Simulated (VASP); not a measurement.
# Gd3In (Pm-3m) in VASP: single point with LDA

Aim: the single point of Gd3In with LDA.

Program: VASP 6.6.1. These are calculated values, not measurements. Logs are shortened: lines on timing, memory, paths and dates and some standing lists are left out, and cuts for length are marked.

### Step 1. The cell of the first run

The structure is cubic, space group Pm-3m (No. 221). Conventional cell: a = 4.890 Å, b = 4.890 Å, c = 4.890 Å, α = 90.00°, β = 90.00°, γ = 90.00°. Gd (site symmetry 4/mmm) has 8 Gd at 3.46 Å and 4 In at 3.46 Å within 4.5 Å. Within 4.5 Å of In (site symmetry m-3m) lie 12 Gd at 3.46 Å.

### Step 2. Single point, LDA, non-collinear spin, typed start

INCAR

```
ALGO = Normal
EDIFF = 1E-6
ENCUT = 600
GGA = CA
GGA_COMPAT = F
ISIF = 2
ISMEAR = -1
KPAR = 4
LASPH = T
LCHARG = T
LMAXMIX = 6
LNONCOLLINEAR = T
LORBIT = 11
LREAL = F
LVHAR = T
LWAVE = F
MAGMOM = 0 0 7.2 0 0 7.2 0 0 7.2 0 0 0
NBANDS = 81
NELM = 200
PREC = Accurate
SIGMA = 0.08
```

KPOINTS

```
k-points
0
Gamma
  6 6 6
```

POSCAR

```
Gd3In
1.0
    4.8901836400      0.0000000000      0.0000000000
    0.0000000000      4.8901836400      0.0000000000
    0.0000000000      0.0000000000      4.8901836400
Gd In
3 1
Direct
    0.5000000000      0.0000000000      0.5000000000
    0.0000000000      0.5000000000      0.5000000000
    0.5000000000      0.5000000000      0.0000000000
    0.0000000000      0.0000000000      0.0000000000
```

Potentials or basis: VASP PAW PBE potentials, release 64 (Gd, In_d).

Command:

```bash
$ cat potpaw_PBE.64/Gd/POTCAR potpaw_PBE.64/In_d/POTCAR > POTCAR
$ mpirun -np 4 vasp_ncl > vasp.out
```

OUTCAR:

```text
EDIFF = 1E-6
   ENCUT = 600
   GGA = CA
   ISIF = 2
   ISMEAR = -1
   LASPH = T
   LNONCOLLINEAR = T
   LORBIT = 11
   LREAL = F
   NELM = 200
   PREC = Accurate

 ion  position               nearest neighbor table
   1  0.500  0.000  0.500-   2 3.46   3 3.46   4 3.46   3 3.46   4 3.46   2 3.46   3 3.46   3 3.46
                             2 3.46   4 3.46   4 3.46   2 3.46
   2  0.000  0.500  0.500-   1 3.46   3 3.46   4 3.46   3 3.46   4 3.46   1 3.46   4 3.46   4 3.46
                             1 3.46   3 3.46   3 3.46   1 3.46
   3  0.500  0.500  0.000-   1 3.46   2 3.46   4 3.46   1 3.46   2 3.46   1 3.46   4 3.46   1 3.46
                             2 3.46   4 3.46   2 3.46   4 3.46
   4  0.000  0.000  0.000-   1 3.46   2 3.46   3 3.46   1 3.46   2 3.46   2 3.46   3 3.46   2 3.46
                             1 3.46   3 3.46   1 3.46   3 3.46

  LATTYP: Found a simple cubic cell.
 ALAT       =     4.8901836400

  Lattice vectors:

 A1 = (   4.8901836400,   0.0000000000,   0.0000000000)
 A2 = (   0.0000000000,   4.8901836400,   0.0000000000)
 A3 = (   0.0000000000,   0.0000000000,   4.8901836400)

Analysis of symmetry for initial positions (statically):
=====================================================================
 Subroutine PRICEL returns:
 Original cell was already a primitive cell.

 Routine SETGRP: Setting up the symmetry group for a
 simple cubic supercell.

 Subroutine GETGRP returns: Found 48 space group operations
 (whereof 48 operations were pure point group operations)
 out of a pool of 48 trial point group operations.

The static configuration has the point symmetry O_h .

Analysis of symmetry for dynamics (positions and initial velocities):
=====================================================================
 Subroutine PRICEL returns:
 Original cell was already a primitive cell.

 Routine SETGRP: Setting up the symmetry group for a
 simple cubic supercell.

 Subroutine GETGRP returns: Found 48 space group operations
 (whereof 48 operations were pure point group operations)
 out of a pool of 48 trial point group operations.

The dynamic configuration has the point symmetry O_h .

Analysis of structural, dynamic, and magnetic symmetry:
=====================================================================
 Subroutine PRICEL returns:
 Original cell was already a primitive cell.

 Routine SETGRP: Setting up the symmetry group for a
 simple cubic supercell.

 Subroutine GETGRP returns: Found  8 space group operations
 (whereof  8 operations were pure point group operations)
 out of a pool of 48 trial point group operations.

The overall configuration has the point symmetry C_4h.

 Subroutine INISYM returns: Found  8 space group operations
 (whereof  8 operations are pure point group operations),
 and found     1 'primitive' translations

----------------------------------------------------------------------------------------

                                     Primitive cell

  volume of cell :     116.9433

  direct lattice vectors                    reciprocal lattice vectors
     4.890183640  0.000000000  0.000000000     0.204491298  0.000000000  0.000000000
     0.000000000  4.890183640  0.000000000     0.000000000  0.204491298  0.000000000
     0.000000000  0.000000000  4.890183640     0.000000000  0.000000000  0.204491298

  length of vectors
     4.890183640  4.890183640  4.890183640     0.204491298  0.204491298  0.204491298

  position of ions in fractional coordinates (direct lattice)
     0.500000000  0.000000000  0.500000000
     0.000000000  0.500000000  0.500000000
     0.500000000  0.500000000  0.000000000
     0.000000000  0.000000000  0.000000000

  ion indices of the primitive-cell ions
   primitive index   ion index
                 1           1
                 2           2
                 3           3
                 4           4

----------------------------------------------------------------------------------------

 KPOINTS: k-points
[... 57 lines left out ...]
   NGXF,Y,Z  is equivalent  to a cutoff of  27.20, 27.20, 27.20 a.u.
 SYSTEM =  unknown system
   PREC   = accura    normal or accurate (medium, high low for compatibility)
   ISTART =      0    job   : 0-new  1-cont  2-samecut
   ICHARG =      2    charge: 1-file 2-atom 10-const
   ISPIN  =      1    spin polarized calculation?
   LNONCOLLINEAR =      T non collinear calculations
   LSORBIT =      F    spin-orbit coupling
   LASPH  =      T    aspherical Exc in radial PAW
   ENCUT  =  600.0 eV  44.10 Ry    6.64 a.u.   9.77  9.77  9.77*2*pi/ulx,y,z
   NELM   =    200;   NELMIN=  2; NELMDL= -5     # of ELM steps
   EDIFF  = 0.1E-05   stopping-criterion for ELM
   LREAL  =      F    real-space projection
   EDIFFG = 0.1E-04   stopping-criterion for IOM
   NSW    =      0    number of steps for IOM
   IBRION =     -1    ionic relax: 0-MD 1-quasi-New 2-CG
   NFREE  =      0    steps in history (QN), initial steepest desc. (CG)
   ISIF   =      2    stress and relaxation
   ISYM   =      2    0-nonsym 1-usesym 2-fastsym
   POTIM  = 0.5000    time-step for ionic-motion
   TEBEG  =    0.0;   TEEND  =   0.0 temperature during run
   PSTRESS=    0.0 pullay stress
   NELECT =      67.0000    total number of electrons
   NUPDOWN=      -1.0000    fix difference up-down
   EMIN   =  10.00;   EMAX   =-10.00  energy-range for DOS
   EFERMI =   0.00;   METHOD = LEGACY
   ISMEAR =    -1;   SIGMA  =   0.08  broadening in eV -4-tet -1-fermi 0-gaus
   EFERMI_NEDOS =   21; number of points for ismear=-14 and -15
   IALGO  =     38    algorithm
   IMIX   =      4    mixing-type and parameters
     AMIX     =   0.40;   BMIX     =  1.00
     AMIX_MAG =   1.60;   BMIX_MAG =  1.00
  volume/ion in A,a.u.               =      29.24       197.29
  Fermi-wavevector in a.u.,A,eV,Ry     =   1.359694  2.569450 25.154022  1.848768
  Thomas-Fermi vector in A             =   2.486420
   LORBIT       =     11    0 simple, 1 ext, 2 COOP (PROOUT), +10 PAW based schemes
   GGA     = CA    functional components
   LHFCALC =     F    Hartree Fock is set to
   AEXX    =    0.0000 exact exchange contribution
   IVDW    =     0    specifies the selected vdW correction
   LEPSILON=     F    determine dielectric tensor
   LRPA    =     F    only Hartree local field effects (RPA)
  energy-cutoff  :      600.00
  volume of cell :      116.94
 maximum number of plane-waves:      7896
 NGX is ok and might be reduce to    40
   NGX = 19   NGY = 19   NGZ = 19

 number of electron      67.0000010 magnetization       0.0000000      0.0000000     22.0820621

 number of electron      67.0000010 magnetization      -0.0000000     -0.0000000     22.0820650

 number of electron      67.0000010 magnetization       0.0000000     -0.0000000     22.0820581

 Free energy of the ion-electron system (eV)
  ---------------------------------------------------
  ext. energy  EPLUGINS =         0.00000000
  ---------------------------------------------------
  free energy    TOTEN  =       -39.62565998 eV

  energy without entropy =      -39.48307459  energy(sigma->0) =      -39.55436729

 E-fermi :   3.8991     XC(G=0): -10.6229

 val. band max:        3.8771785238   @ k =   0.3333   0.5000   0.5000
 cond. band min:       3.9050036306   @ k =   0.0000   0.0000   0.0000
 fundamental gap:      0.0278251068
 Fermi energy:         3.8990704755

 k-point     1 :       0.0000    0.0000    0.0000
  band No.  band energies     occupation
      1     -40.8152      1.00000
      2     -40.7050      1.00000
      3     -40.7048      1.00000
      4     -37.9219      1.00000
      5     -37.7873      1.00000
      6     -37.7872      1.00000
[... 1957 lines left out ...]
     78       4.3482      0.00363
     79       4.3485      0.00362

 [... further k-points ...]

 [bands above 79 left out]

------------------------ aborting loop because EDIFF is reached ----------------------------------------

  FORCE on cell =-STRESS in cart. coord.  units (eV):
  Direction    XX          YY          ZZ          XY          YZ          ZX
  --------------------------------------------------------------------------------------
  -------------------------------------------------------------------------------------
  Total       -3.2276661     -3.2276661     -3.2277158     -0.0000002     -0.0000000      0.0000000
  in kB      -44.2205032    -44.2205032    -44.2211834     -0.0000021     -0.0000000      0.0000000
  external PRESSURE =     -44.2207299 kB  Pullay stress =       0.0000000 kB

 VOLUME and BASIS-vectors are now :
 -----------------------------------------------------------------------------
  energy-cutoff  :      600.00
  volume of cell :      116.94
      direct lattice vectors                 reciprocal lattice vectors
     4.890183640  0.000000000  0.000000000     0.204491298  0.000000000  0.000000000
     0.000000000  4.890183640  0.000000000     0.000000000  0.204491298  0.000000000
     0.000000000  0.000000000  4.890183640     0.000000000  0.000000000  0.204491298

 POSITION                                       TOTAL-FORCE (eV/Angst)
 -----------------------------------------------------------------------------------
      2.44509      0.00000      2.44509         0.000000      0.000000      0.000000
      0.00000      2.44509      2.44509         0.000000      0.000000      0.000000
      2.44509      2.44509      0.00000         0.000000      0.000000      0.000000
      0.00000      0.00000      0.00000         0.000000      0.000000      0.000000
 -----------------------------------------------------------------------------------
    total drift:                               -0.000000     -0.000000     -0.000000

  FREE ENERGIE OF THE ION-ELECTRON SYSTEM (eV)
  ---------------------------------------------------
  free  energy   TOTEN  =       -39.6256599838 eV

  energy  without entropy=      -39.4830745894  energy(sigma->0) =      -39.55436729

 total charge

# of ion       s       p       d       f       tot
--------------------------------------------------
    1        2.060   5.533   0.589   7.040  15.222
    2        2.060   5.533   0.589   7.040  15.222
    3        2.060   5.533   0.589   7.040  15.222
    4        0.881   0.783   9.822   0.000  11.485
--------------------------------------------------
tot          7.060  17.382  11.588  21.121  57.150

 magnetization (x)

# of ion       s       p       d       f       tot
--------------------------------------------------
    1        0.000  -0.000   0.000   0.000   0.000
    2        0.000   0.000   0.000   0.000   0.000
    3       -0.000   0.000   0.000   0.000   0.000
    4        0.000  -0.000   0.000   0.000  -0.000
--------------------------------------------------
tot          0.000  -0.000   0.000   0.000   0.000

 magnetization (y)

# of ion       s       p       d       f       tot
--------------------------------------------------
    1        0.000  -0.000   0.000   0.000   0.000
    2        0.000  -0.000  -0.000   0.000  -0.000
    3       -0.000   0.000  -0.000   0.000  -0.000
    4        0.000   0.000   0.000   0.000   0.000
--------------------------------------------------
tot         -0.000  -0.000  -0.000   0.000  -0.000

 magnetization (z)

# of ion       s       p       d       f       tot
--------------------------------------------------
    1        0.009  -0.047   0.201   6.740   6.903
    2        0.009  -0.047   0.201   6.740   6.903
    3        0.009  -0.047   0.201   6.740   6.903
    4       -0.021  -0.026   0.009   0.000  -0.038
--------------------------------------------------
tot          0.006  -0.167   0.612  20.220  20.671
```

Wall time 19 min (4 MPI ranks of Intel Xeon Platinum 8488C (Sapphire Rapids), shared host); peak memory 0.99 GiB.

Results:

* Free energy: -39.6257 eV
* Pressure: -4.4 GPa
* Band gap on the k mesh: zero (bands 67 and 68 overlap by 0.43 eV)
* Net moment: 22.08 μB per cell
* Valence electrons inside the program's atomic spheres: Gd 15.22; In 11.48

Levels at points of the mesh, in eV from the Fermi level:
```csv
k point,band 62,band 63,band 64,band 65,band 66,band 67,band 68,band 69,band 70,band 71
"(0.00, 0.00, 0.00)",-0.86,-0.86,-0.86,-0.49,-0.49,0.01,0.01,0.01,0.16,0.16
"(0.50, 0.00, 0.00)",-0.90,-0.90,-0.50,-0.50,-0.44,0.08,0.26,0.30,0.38,0.38
"(0.00, 0.00, 0.50)",-0.90,-0.90,-0.50,-0.50,-0.44,0.08,0.26,0.30,0.38,0.38
"(0.50, 0.50, 0.00)",-1.25,-0.97,-0.86,-0.21,0.08,0.08,0.13,0.18,0.18,0.32
"(0.00, 0.50, 0.50)",-1.25,-0.97,-0.86,-0.21,0.08,0.08,0.13,0.18,0.18,0.32
"(0.50, 0.50, 0.50)",-1.00,-1.00,-0.35,-0.35,-0.35,-0.22,-0.22,-0.22,0.23,0.31
```

Moments on the atoms (μB; x, y, z):
```
Gd   0.00  0.00  6.90
Gd   0.00  0.00  6.90
Gd   0.00  0.00  6.90
In   0.00  0.00 -0.04
```

Caveat: the cell stands under tension; the PAW data sets were made with another functional, which shifts forces and pressure a little; spin-orbit coupling is left out, which moves the levels of the heavy elements; semilocal functionals describe open f shells poorly, which spoils levels, moments and volumes.

The gap in the log of VASP goes by the Fermi energy; the results here count the filled bands.